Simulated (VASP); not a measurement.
Write the native input for VASP 6.6.1 that does the following.

| Property | Result |
| --- | --- |
| Task | relaxation of cell and atoms |
| Functional | PBE |
| Potentials or basis | VASP PAW PBE potentials, release 64 (Au, Sr_sv, Si) |
| Cutoff | 580 eV |
| k mesh | 9 × 9 × 9 |
| Occupations | fermi-dirac, width 0.05 eV |
| Spin | no spin polarisation |
| Further INCAR settings | ALGO = Normal; EDIFF = 1e-06; IBRION = 2; EDIFFG = -0.01; NSW = 60; ISIF = 3 |

The structure of SrSi3Au lies in POSCAR:

```
SrSi3Au
1.0
   -2.2138102000      2.2138102000      4.9548504900
    2.2138102000     -2.2138102000      4.9548504900
    2.2138102000      2.2138102000     -4.9548504900
Au Sr Si
1 1 3
Direct
    0.6332358400      0.6332358400      0.0000000000
    0.9990718900      0.9990718900      0.0000000000
    0.7558273400      0.2558273400      0.5000000000
    0.2558273400      0.7558273400      0.5000000000
    0.3785386000      0.3785386000      0.0000000000
```

The cell is a database's computed one.

These files were run (other wordings do the same):

INCAR

```
SYSTEM = SrSi3Au
ALGO = Normal
EDIFF = 1E-6
EDIFFG = -0.01
ENCUT = 580
GGA = PE
IBRION = 2
ISIF = 3
ISMEAR = -1
LASPH = .True.
LCHARG = .False.
LREAL = .False.
LWAVE = .False.
NELM = 100
NSW = 60
PREC = Accurate
SIGMA = 0.05
```

KPOINTS

```
k-points
0
Gamma
  9 9 9
  0 0 0
```

Potentials or basis: VASP PAW PBE potentials, release 64 (Au, Sr_sv, Si).

Command:

```sh
$ cat potpaw_PBE.64/Au/POTCAR potpaw_PBE.64/Sr_sv/POTCAR potpaw_PBE.64/Si/POTCAR > POTCAR
$ mpirun -np 1 vasp_std > vasp.out
```

It gave:

The relaxed volume is 19.72 Å³/atom. The relaxed cell is a = 5.915 Å, b = 5.915 Å, c = 5.915 Å, α = 135.98°, β = 135.98°, γ = 64.01°. The space group after relaxing (to 0.05 Å) is I4mm (No. 107), the energy gained by relaxing is 1.6 meV/atom and the ionic steps are 7. The pressure after relaxing is 0.0 GPa, the largest force after relaxing is 0.005 eV/Å and the band gap on the k mesh is none (metal or under the smearing width).

Run time: 7.4 min on 1 thread of AMD EPYC 9R45 96-Core Processor (Zen 5) (shared host), peak memory 0.44 GiB.
